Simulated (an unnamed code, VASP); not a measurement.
# Na2SO4: VASP beside the unnamed code

One calculation is typed for both programs; each brings its own data sets and cutoff. How far apart do they land?

Main program and level: unnamed code; plane waves, with VASP 6.6.1 beside it; single point at LDA.

The database entry behind the starting cell is an old determination (1940), so it need not match the best structure at ambient conditions.

## 1. Starting point

Symmetry: Cmcm, No. 63, orthorhombic system. Conventional cell: a = 5.590 Å, b = 8.930 Å, c = 6.980 Å, α = 90.00°, β = 90.00°, γ = 90.00°. Nearest to S lie 4 O at 1.51 to 1.52 Å. Nearest to Na lie 6 O at 2.29 to 2.39 Å. Nearest to Na lie 6 O at 2.32 to 2.81 Å. Nearest to O lie 1 S at 1.51 Å and 2 Na at 2.29 to 2.32 Å. O has 1 S at 1.52 Å and 4 Na at 2.39 to 2.81 Å nearest. Farther neighbours and most contacts between anions are not listed.

## 2. VASP: single point, LDA

With cell and atoms fixed, the geometry can't cause a difference; cores, projectors, grids and the points listed under the comparison can.

Lines of VASP's logs that name or quote its potential files are left out.

File INCAR:

```
SYSTEM = Na2SO4
PREC = Accurate
ENCUT = 520
EDIFF = 1E-07
NELM = 100
ISMEAR = 0
SIGMA = 0.01
LREAL = .FALSE.
ALGO = Normal
GGA = CA
NBANDS = 58
LORBIT = 11
LWAVE = .FALSE.
LCHARG = .FALSE.
KPAR = 4
NCORE = 2
```

File POSCAR:

```
Na2SO4
1.0
    2.7950000000     -4.4650000000      0.0000000000
    2.7950000000      4.4650000000      0.0000000000
    0.0000000000      0.0000000000      6.9800000000
S Na O
2 4 8
Direct
    0.8470000000      0.1530000000      0.7500000000
    0.1530000000      0.8470000000      0.2500000000
    0.5000000000      0.5000000000      0.5000000000
    0.5000000000      0.5000000000      0.0000000000
    0.1850000000      0.8150000000      0.7500000000
    0.8150000000      0.1850000000      0.2500000000
    0.2500000000      0.7500000000      0.4280000000
    0.7500000000      0.2500000000      0.9280000000
    0.7500000000      0.2500000000      0.5720000000
    0.2500000000      0.7500000000      0.0720000000
    0.2730000000      0.1670000000      0.2500000000
    0.7270000000      0.8330000000      0.7500000000
    0.1670000000      0.2730000000      0.7500000000
    0.8330000000      0.7270000000      0.2500000000
```

File KPOINTS:

```
Automatic mesh
0
Gamma
4 4 3
0 0 0
```

Potentials, in the order of the species: S, Na_pv and O (PBE family, release 64).

Command:

```bash
$ mpirun -np 8 vasp_std
```

Numbers of over 12 decimals in the logs are rounded to 6 here.

The program printed:

```text
[banner, memory and clock lines left out]
running    8 mpi-ranks, on    1 nodes
 distrk:  each k-point on    2 cores,    4 groups
 distr:  one band on    2 cores,    1 groups

 POSCAR found type information on POSCAR S NaO
 POSCAR found :  3 types and      14 ions
|                                                                             |
|               ----> ADVICE to this user running VASP <----                  |
|                                                                             |
|     You enforced a specific xc type in the INCAR file but a different       |
|     [... a line on the potential file left out ...]
|     I HOPE YOU KNOW WHAT YOU ARE DOING!                                     |
|                                                                             |

 LDA part: xc-table for (Slater(with rela. corr.)+CA(PZ))
 , standard interpolation
 POSCAR, INCAR and KPOINTS ok, starting setup
 FFT: planning ... GRIDC
 FFT: planning ... GRID_SOFT
 FFT: planning ... GRID
 WAVECAR not read
 entering main loop
       N       E                     dE             d eps       ncg     rms          rms(c)
DAV:   1     0.113497651904E+04    0.11350E+04   -0.43545E+04  1624   0.174E+03
DAV:   2     0.766406826011E+02   -0.10583E+04   -0.99939E+03  1808   0.487E+02
DAV:   3    -0.884447109238E+02   -0.16509E+03   -0.16208E+03  1764   0.200E+02
DAV:   4    -0.974604515477E+02   -0.90157E+01   -0.88913E+01  2102   0.497E+01
DAV:   5    -0.977321266210E+02   -0.27168E+00   -0.27003E+00  2064   0.873E+00    0.528E+01
DAV:   6    -0.866453076270E+02    0.11087E+02   -0.34415E+01  2406   0.372E+01    0.210E+01
DAV:   7    -0.869124950214E+02   -0.26719E+00   -0.52219E+00  2054   0.960E+00    0.125E+01
DAV:   8    -0.868286626967E+02    0.83832E-01   -0.32089E-01  2168   0.311E+00    0.216E+00
DAV:   9    -0.868189960829E+02    0.96666E-02   -0.55986E-02  1958   0.121E+00    0.126E+00
DAV:  10    -0.868186151055E+02    0.38098E-03   -0.33149E-03  2000   0.324E-01    0.308E-01
DAV:  11    -0.868184518299E+02    0.16328E-03   -0.95600E-04  2158   0.155E-01    0.552E-02
DAV:  12    -0.868184553737E+02   -0.35439E-05   -0.75108E-05  2136   0.567E-02    0.401E-02
DAV:  13    -0.868184557779E+02   -0.40412E-06   -0.44368E-06  2070   0.128E-02    0.269E-02
DAV:  14    -0.868184553317E+02    0.44614E-06   -0.26288E-06  2200   0.930E-03    0.318E-03
DAV:  15    -0.868184552724E+02    0.59361E-07   -0.31714E-07  1648   0.467E-03
   1 F= -.86818455E+02 E0= -.86818455E+02  d E =-.727810E-42
```

Parts of OUTCAR (step 2):

```text
ion  position               nearest neighbor table
   1  0.847  0.153  0.750-   8 1.51   9 1.51  12 1.52  13 1.52
   2  0.153  0.847  0.250-   7 1.51  10 1.51  11 1.52  14 1.52
   3  0.500  0.500  0.500-   7 2.29   9 2.29
   4  0.500  0.500  0.000-   8 2.29  10 2.29
   5  0.185  0.815  0.750-   7 2.32  10 2.32
   6  0.815  0.185  0.250-   8 2.32   9 2.32
   7  0.250  0.750  0.428-   2 1.51   3 2.29   5 2.32
   8  0.750  0.250  0.928-   1 1.51   4 2.29   6 2.32
   9  0.750  0.250  0.572-   1 1.51   3 2.29   6 2.32
  10  0.250  0.750  0.072-   2 1.51   4 2.29   5 2.32
  11  0.273  0.167  0.250-   2 1.52
  12  0.727  0.833  0.750-   1 1.52
  13  0.167  0.273  0.750-   1 1.52
  14  0.833  0.727  0.250-   2 1.52

  LATTYP: Found a base centered orthorhombic cell.
 ALAT       =     5.5900000000
 B/A-ratio  =     1.5974955277
 C/A-ratio  =     1.2486583184

 Subroutine GETGRP returns: Found  8 space group operations
 (whereof  4 operations were pure point group operations)

The static configuration has the point symmetry C_2h.
 The point group associated with its full space group is D_2h.

 Found     14 irreducible k-points:

   k-points           NKPTS =     14   k-points in BZ     NKDIM =     14   number of bands    NBANDS=     58

   dimension x,y,z NGX =    40 NGY =   40 NGZ =   54
   dimension x,y,z NGXF=    80 NGYF=   80 NGZF=  108

   ENCUT  =  520.0 eV  38.22 Ry    6.18 a.u.   9.79  9.79 12.98*2*pi/ulx,y,z

   NELECT =      88.0000    total number of electrons

 k-points in reciprocal lattice and weights: Automatic mesh
   0.00000000  0.00000000  0.00000000       0.021
   0.25000000  0.00000000  0.00000000       0.083
   0.50000000  0.00000000  0.00000000       0.042
   0.25000000  0.25000000  0.00000000       0.042
   0.50000000  0.25000000  0.00000000       0.083
  -0.25000000  0.25000000  0.00000000       0.042
   0.50000000  0.50000000  0.00000000       0.021
   0.00000000  0.00000000  0.33333333       0.042
   0.25000000  0.00000000  0.33333333       0.167
[...]
-0.25000000  0.25000000  0.33333333       0.083
   0.50000000  0.50000000  0.33333333       0.042

 average (electrostatic) potential at core
       1 -93.6757       2 -93.6757       3 -45.0027       4 -45.0027       5 -45.6048
       6 -45.6048       7 -72.9467       8 -72.9467       9 -72.9467      10 -72.9467
      11 -73.0987      12 -73.0987      13 -73.0987      14 -73.0987

 E-fermi :   0.6058

 k-point     1 :       0.0000    0.0000    0.0000
  band No.  band energies     occupation
    ...
     40      -0.0506      2.00000
     41      -0.0189      2.00000
     42       0.1991      2.00000
     43       0.2702      2.00000
     44       0.3071      2.00000
     45       5.2369      0.00000
     46       7.8656      0.00000
     47       8.0264      0.00000
     48       8.3346      0.00000
     49       8.9978      0.00000
    ...

 k-point     2 :       0.2500    0.0000    0.0000
  band No.  band energies     occupation
    ...
     40      -0.0310      2.00000
     41       0.0045      2.00000
     42       0.0702      2.00000
     43       0.0884      2.00000
     44       0.2870      2.00000
     45       5.9330      0.00000
     46       7.9580      0.00000
     47       8.2495      0.00000
     48       8.5019      0.00000
     49       8.8501      0.00000
    ...

 k-point     3 :       0.5000    0.0000    0.0000
  band No.  band energies     occupation
    ...
     40      -0.2102      2.00000
     41      -0.0582      2.00000
     42       0.1045      2.00000
     43       0.1879      2.00000
     44       0.1913      2.00000
     45       6.9207      0.00000
     46       7.7173      0.00000
     47       8.1410      0.00000
     48       8.6762      0.00000
     49       8.9789      0.00000
    ...

  Total       -6.7379587     -8.5071949    -11.0400812      0.0000000     -0.0000000      0.0000000
  in kB      -61.9655392    -78.2362944   -101.5299459      0.0000000     -0.0000000      0.0000000
  external PRESSURE =     -80.5772599 kB  Pullay stress =       0.0000000 kB

  energy-cutoff  :      520.00
  volume of cell :      174.22
      direct lattice vectors                 reciprocal lattice vectors
     2.795000000 -4.465000000  0.000000000     0.178890877 -0.111982083  0.000000000
     2.795000000  4.465000000  0.000000000     0.178890877  0.111982083  0.000000000
     0.000000000  0.000000000  6.980000000     0.000000000  0.000000000  0.143266476

 POSITION                                       TOTAL-FORCE (eV/Angst)
 -----------------------------------------------------------------------------------
      2.79500     -3.09871      5.23500         0.000000      0.407622      0.000000
      2.79500      3.09871      1.74500         0.000000     -0.407622      0.000000
      2.79500      0.00000      3.49000        -0.000000      0.000000      0.000000
      2.79500      0.00000      0.00000         0.000000      0.000000      0.000000
      2.79500      2.81295      5.23500         0.000000     -0.007784      0.000000
      2.79500     -2.81295      1.74500         0.000000      0.007784      0.000000
      2.79500      2.23250      2.98744         0.000000      1.004169     -1.636118
      2.79500     -2.23250      6.47744         0.000000     -1.004169     -1.636118
      2.79500     -2.23250      3.99256         0.000000     -1.004169      1.636118
      2.79500      2.23250      0.50256         0.000000      1.004169      1.636118
      1.22980     -0.47329      1.74500        -0.988548     -0.739995      0.000000
      4.36020      0.47329      5.23500         0.988548      0.739995     -0.000000
      1.22980      0.47329      5.23500        -0.988548      0.739995      0.000000
      4.36020     -0.47329      1.74500         0.988548     -0.739995     -0.000000
 -----------------------------------------------------------------------------------
    total drift:                                0.000000     -0.000000     -0.000000

  FREE ENERGIE OF THE ION-ELECTRON SYSTEM (eV)
  ---------------------------------------------------
  free  energy   TOTEN  =       -86.8184552724 eV

  energy  without entropy=      -86.8184552724  energy(sigma->0) =      -86.81845527

 total charge
# of ion       s       p       d       tot
------------------------------------------
    1        1.216   2.199   0.000   3.416
    2        1.216   2.199   0.000   3.416
    3        0.049   5.993   0.000   6.042
    4        0.049   5.993   0.000   6.042
    5        0.042   5.983   0.000   6.025
    6        0.042   5.983   0.000   6.025
    7        1.566   3.522   0.000   5.088
    8        1.566   3.522   0.000   5.088
    9        1.566   3.522   0.000   5.088
   10        1.566   3.522   0.000   5.088
   11        1.563   3.527   0.000   5.090
   12        1.563   3.527   0.000   5.090
   13        1.563   3.527   0.000   5.090
   14        1.563   3.527   0.000   5.090
--------------------------------------------------
tot         15.131  56.545   0.000  71.676

[... 3 further parts left out ...]
```

The PAW data sets were made with PBE, though LDA sets exist; this is a small mismatch.

## 3. The unnamed code: single point, LDA

The unnamed code runs on its default PAW (the set named soft_2) files.

The same cell, functional (in two slightly different forms), mesh and smearing now go to the unnamed code, which takes its cutoff from its data sets.

File input.yaml:

```yaml
crystal:
  lattice:
    - [2.795, -4.465, 0.0]
    - [2.795, 4.465, 0.0]
    - [0.0, 0.0, 6.98]
  atoms:
    - { symbol: S, position: [0.847, 0.153, 0.75] }
    - { symbol: S, position: [0.153, 0.847, 0.25] }
    - { symbol: Na, position: [0.5, 0.5, 0.5] }
    - { symbol: Na, position: [0.5, 0.5, 0.0] }
    - { symbol: Na, position: [0.185, 0.815, 0.75] }
    - { symbol: Na, position: [0.815, 0.185, 0.25] }
    - { symbol: O, position: [0.25, 0.75, 0.428] }
    - { symbol: O, position: [0.75, 0.25, 0.928] }
    - { symbol: O, position: [0.75, 0.25, 0.572] }
    - { symbol: O, position: [0.25, 0.75, 0.072] }
    - { symbol: O, position: [0.273, 0.167, 0.25] }
    - { symbol: O, position: [0.727, 0.833, 0.75] }
    - { symbol: O, position: [0.167, 0.273, 0.75] }
    - { symbol: O, position: [0.833, 0.727, 0.25] }
hamiltonian:
  xc: lda
  pseudopotentials: { kind: paw }
kpoints:
  mp_grid: { grid: [4, 4, 3] }
scf:
  occupations: { method: gaussian, width: 0.01 }
  n_extra_bands: 7
output:
  forces: true
  stress: true
  eigenvalues: true
```

Command:

```bash
$ dft run input.yaml --threads 4 --pin off --max-ram 9216MiB --backend cpu --events-out ev --progress --plain --runs-dir out
```

The program printed:

```text
scf.n_extra_bands = 7 over 48 filled bands (N_el = 96.0): the run solves 55 bands
Engine: dft, aarch64-unknown-linux-gnu
Pseudopotentials: kind: paw
Pseudopotential: S, paw, valence charge 6, recommended cutoff 420 eV (normal), S.paw
Pseudopotential: Na, paw, valence charge 9, recommended cutoff 420 eV (normal), Na.paw
Pseudopotential: O, paw, valence charge 6, recommended cutoff 420 eV (normal), O.paw
Functional definition: SPW92
  exchange = slater_x
  correlation = pw_c
Crystal: 14 atoms, lattice volume = 174.216 Å³
Basis set: ecut = 420 eV, 3413 PW (Γ)
Bands: 55, of which v1, the nominal top of the filled ones, is band 48 counted from 1 (47 counted from 0)
Symmetry: 8 space group operations
Space group: Cmcm (ITA 63), of the structure as read, at distance tolerance 5.6e-5 Å
k-points: 14 of 48
Non-local potential: S, projectors of the file, l = 0: 2, l = 1: 2, l = 2: 2
Non-local potential: Na, projectors of the file, l = 0: 3, l = 1: 2, l = 2: 1
Non-local potential: O, projectors of the file, l = 0: 2, l = 1: 2, l = 2: 1
PAW form: soft (Blöchl's): semilocal exchange-correlation on the pseudo side does not see the compensation charge
PAW frozen core: S, regenerated for the run's functional, and the local potential with it (the file was generated under x = pbe(κ = 0.804, μ = 0.219515), c = pbe(β = 0.066725))
PAW frozen core: Na, regenerated for the run's functional, and the local potential with it (the file was generated under x = pbe(κ = 0.804, μ = 0.219515), c = pbe(β = 0.066725))
PAW frozen core: O, regenerated for the run's functional, and the local potential with it (the file was generated under x = pbe(κ = 0.804, μ = 0.219515), c = pbe(β = 0.066725))
PAW one-centre angular grid: S, 110 points (default); XC on 64 Gauss nodes
PAW one-centre angular grid: Na, 110 points (default); XC on 64 Gauss nodes
PAW one-centre angular grid: O, 110 points (default); XC on 64 Gauss nodes
Initial density: superposition of atomic densities (neutral atoms: chi_scale 0, normalization atom), corrected by the library's trained network
Initial wavefunctions: pseudopotential atomic-orbital guess
Functional: x = slater, c = lda
SCF iter   1: F=—  HF=-12053.341229 eV  |F-HF|=—  |Δ(HF+E_count)|=         —  Δρ=1.34e-2  dr2=2.48e-1  ethr=1.77e-3  ⟨swp⟩=7.0  Hψ=3448  notcnv=0
preconditioner: auto → Resta (q_TF=auto, 2.470 Å⁻¹)  ε∞=3.0  [insulator: Δε(μ)=4.587 eV  Ē_g=18.630 eV  σ=0.010 eV  W_gap=1.00  n_scr=44 (ndim 8)  ℏωp=26.4 eV  f_vac=0.097  D(μ)=0.00/eV (n_scr^D=0)  ε∞_Penn≈3.0]
SCF iter   2: F=—  HF=-12053.256311 eV  |F-HF|=—  |Δ(HF+E_count)|=   8.49e-2  Δρ=3.55e-3  dr2=1.52e-2  ethr=2.58e-4  ⟨swp⟩=3.9  Hψ=1670  notcnv=0  defer=29
SCF iter   3: F=—  HF=-12053.251990 eV  |F-HF|=—  |Δ(HF+E_count)|=   4.32e-3  Δρ=1.55e-3  dr2=3.79e-3  ethr=1.59e-5  ⟨swp⟩=2.9  Hψ=1191  notcnv=0  defer=29
SCF iter   4: F=—  HF=-12053.250972 eV  |F-HF|=—  |Δ(HF+E_count)|=   1.02e-3  Δρ=4.06e-4  dr2=1.93e-4  ethr=3.95e-6  ⟨swp⟩=2.1  Hψ=1130  notcnv=0  defer=29
SCF iter   5: F=—  HF=-12053.250959 eV  |F-HF|=—  |Δ(HF+E_count)|=   1.31e-5  Δρ=1.01e-4  dr2=1.19e-5  ethr=2.01e-7  ⟨swp⟩=2.9  Hψ=1467  notcnv=0  defer=29
SCF iter   6: F=—  HF=-12053.250967 eV  |F-HF|=—  |Δ(HF+E_count)|=   7.44e-6  Δρ=7.43e-5  dr2=7.53e-6  ethr=1.24e-8  ⟨swp⟩=2.0  Hψ=1224  notcnv=0  defer=29
SCF iter   7: F=—  HF=-12053.250965 eV  |F-HF|=—  |Δ(HF+E_count)|=   1.44e-6  Δρ=1.14e-5  dr2=1.76e-7  ethr=7.84e-9  ⟨swp⟩=2.0  Hψ=1103  notcnv=0  defer=29
SCF iter   8: F=-12053.250965 eV  HF=-12053.250965 eV  |F-HF|=2.09e-9  |Δ(HF+E_count)|=   3.89e-8  Δρ=2.19e-6  dr2=8.72e-9  ethr=1.04e-10  ⟨swp⟩=10.8  Hψ=3092  notcnv=0
SCF 1 converged in 8 iterations: F = -12053.250965 eV  dr2 = 8.72e-9
  greatest PAW one-centre occupation: 0.999 electrons in one spin orbital (limit 2), on the Na atom at site 3 (counted from 0), in its partial waves of l = 0
SCF converged after 8 iterations
Free energy (F): -12053.250965 eV
Harris-Foulkes:  -12053.250965 eV  (|F-HF|=2.09e-9)
Internal energy: -12053.250965 eV  (E = F + TS)
E sigma→0 (E₀):  -12053.250965 eV
Fermi energy:    5.437483 eV
--- Per-component energies (eV) ---
  E_band       = -1052.430854
  E_kinetic    = 2118.869435
  E_local      = -8218.883992  (includes V_loc(G=0)·N_el)
  E_nonlocal   = 919.948262
  E_hartree    = 2861.196635
  E_xc         = -927.809741
  E_vxc        = -1124.208058  (∫ρ·V_xc dr)
  E_paw        = -3296.045783  (= ΣΔE_a)
  E_vpaw       = -470.569510  (= ΣTr[D̂ρ^β])
  E_aug_tail   = 0.019885  (compensation charges beyond the density's cutoff)
  E_ewald      = -5512.190993
  E_core_change = 1.645327  (= ΣΔE_core)
  E_smearing   = -0.000000  (= −TS)
  E_closure    = -0.000000  (closes the sum)
  Σ components = -12053.250965   (vs F -12053.250965, Δ=0.00e0)
--- Forces (eV/Å), atoms counted from 1 ---
  atom   1  S      0.00000000     0.40184348     0.00000000
  atom   2  S      0.00000000    -0.40184348     0.00000000
  atom   3  Na    -0.00000000     0.00000000     0.00000000
  atom   4  Na     0.00000000    -0.00000000     0.00000000
  atom   5  Na     0.00000000     0.00158283     0.00000000
  atom   6  Na     0.00000000    -0.00158283     0.00000000
  atom   7  O     -0.00000000     1.06538757    -1.72708577
  atom   8  O     -0.00000000    -1.06538757    -1.72708577
  atom   9  O     -0.00000000    -1.06538757     1.72708577
  atom  10  O     -0.00000000     1.06538757     1.72708577
  atom  11  O     -1.07471079    -0.80530421     0.00000000
  atom  12  O      1.07471079     0.80530421     0.00000000
  atom  13  O     -1.07471079     0.80530421     0.00000000
  atom  14  O      1.07471079    -0.80530421     0.00000000
  max |Σ_I F_I| component: 2.22e-16 eV/Å
--- Stress (GPa, compression-positive) ---
       -6.530228       0.000000       0.000000
        0.000000      -8.203055       0.000000
        0.000000       0.000000     -10.481296
  P = ⅓ Tr σ = -8.4049 GPa (-84.049 kbar)
--- Band table (eV; the first three rows and the last of 14) ---
  k-point 0: bands = [... 44 lower, 2.5333, 2.7517, 2.8222, 2.8571, 7.8116, 10.4734, 10.5775, 10.9127, ... 3 higher]
  k-point 1: bands = [... 44 lower, 2.4977, 2.6214, 2.8640, 2.8904, 8.4238, 9.6984, 10.8240, 11.0869, ... 3 higher]
  k-point 2: bands = [... 44 lower, 2.5569, 2.6221, 2.6403, 2.8380, 8.5085, 10.5575, 10.8113, 11.0640, ... 3 higher]
  k-point 13: bands = [... 44 lower, 2.6422, 2.6617, 2.7233, 2.9586, 10.2230, 10.4029, 10.8571, 10.9408, ... 3 higher]
```

It took 3.1 s on 4 threads of Arm Neoverse V1, shared host; peak memory 0.53 GiB; 10 s of CPU time.

The run ends at a pressure of -8.40 GPa, with forces up to 2.0 eV/Å.

## 4. Comparison

Known differences besides the PAW data sets themselves: the two LDA forms differ slightly; the data sets hold 96 valence electrons in the unnamed code (default PAW (the set named soft_2) files) and 88 in VASP; the cutoff is 420 eV in the unnamed code and 520 eV in VASP; the unnamed code makes its cores anew for this functional, VASP keeps those of its PBE data sets. Total energies have different zeros and are not compared.

Compared:

```csv
quantity,unnamed code,VASP,difference
pressure (GPa),-8.40,-8.06,-0.35
gap on the k mesh (eV),4.748,4.725,+0.023
```

Forces on 10 of the 14 atoms, picked by the larger force of the two programs (eV/Å; atoms numbered as in POSCAR):

```csv
atom,"unnamed code x, y, z","VASP x, y, z"
S1,"0.000, 0.402, 0.000","0.000, 0.408, 0.000"
S2,"0.000, -0.402, 0.000","0.000, -0.408, 0.000"
O7,"0.000, 1.065, -1.727","0.000, 1.004, -1.636"
O8,"0.000, -1.065, -1.727","0.000, -1.004, -1.636"
O9,"0.000, -1.065, 1.727","0.000, -1.004, 1.636"
O10,"0.000, 1.065, 1.727","0.000, 1.004, 1.636"
O11,"-1.075, -0.805, 0.000","-0.989, -0.740, 0.000"
O12,"1.075, 0.805, 0.000","0.989, 0.740, 0.000"
O13,"-1.075, 0.805, 0.000","-0.989, 0.740, 0.000"
O14,"1.075, -0.805, 0.000","0.989, -0.740, 0.000"
```

The forces differ by 48 meV/Å r.m.s., which is 6.7 % of the r.m.s. force of 0.71 eV/Å (both taken over all components). The unnamed code's pressure holds a Pulay correction of 0.77 GPa; VASP's holds none.

## 5. Further runs

The difference is large enough to ask for its cause, so further runs change the set-up of one program at a time, as the table lists.

```csv
run,r.m.s. force difference (% of the r.m.s. force)
as above,6.7
"cores kept as stored, as VASP does, whose cores stay as stored",4.9
The unnamed code's larger PAW set (cutoff 900 eV),5.7
norm-conserving potentials (cutoff 1197 eV),17
```

Wall times of the further runs, in the table's order: the unnamed code 2.6 s, the unnamed code 9.7 s and the unnamed code 13 s, on 4 threads of Arm Neoverse V1, shared host.

## 6. Outcome

```json
{
 "r.m.s. force difference (single point, LDA)": "6.7 % of the r.m.s. force"
}
```

The r.m.s. force difference is 6.7 % of the r.m.s. force (single point, LDA), beyond the 3 % picked in this series as the mark of a large difference. For single point, LDA: no further run halves the r.m.s. force difference (one raises it to 17 % of the r.m.s. force); only the unnamed code's side was varied. How closely two codes agree says nothing of how well the functional describes the real material.

[Lines on the potential files, build, host, timing and source positions are cut from VASP's logs without a mark.]

[Logs are printed without paths, hosts, clocks, repeated set-up lines and the standing remarks that a program may print on its own settings, such as how far it seeks lower states.]

[Hosts, paths, dates, database ids (printed as entryN), source tags and the programs' standing remarks are cut or masked in the printed files.]
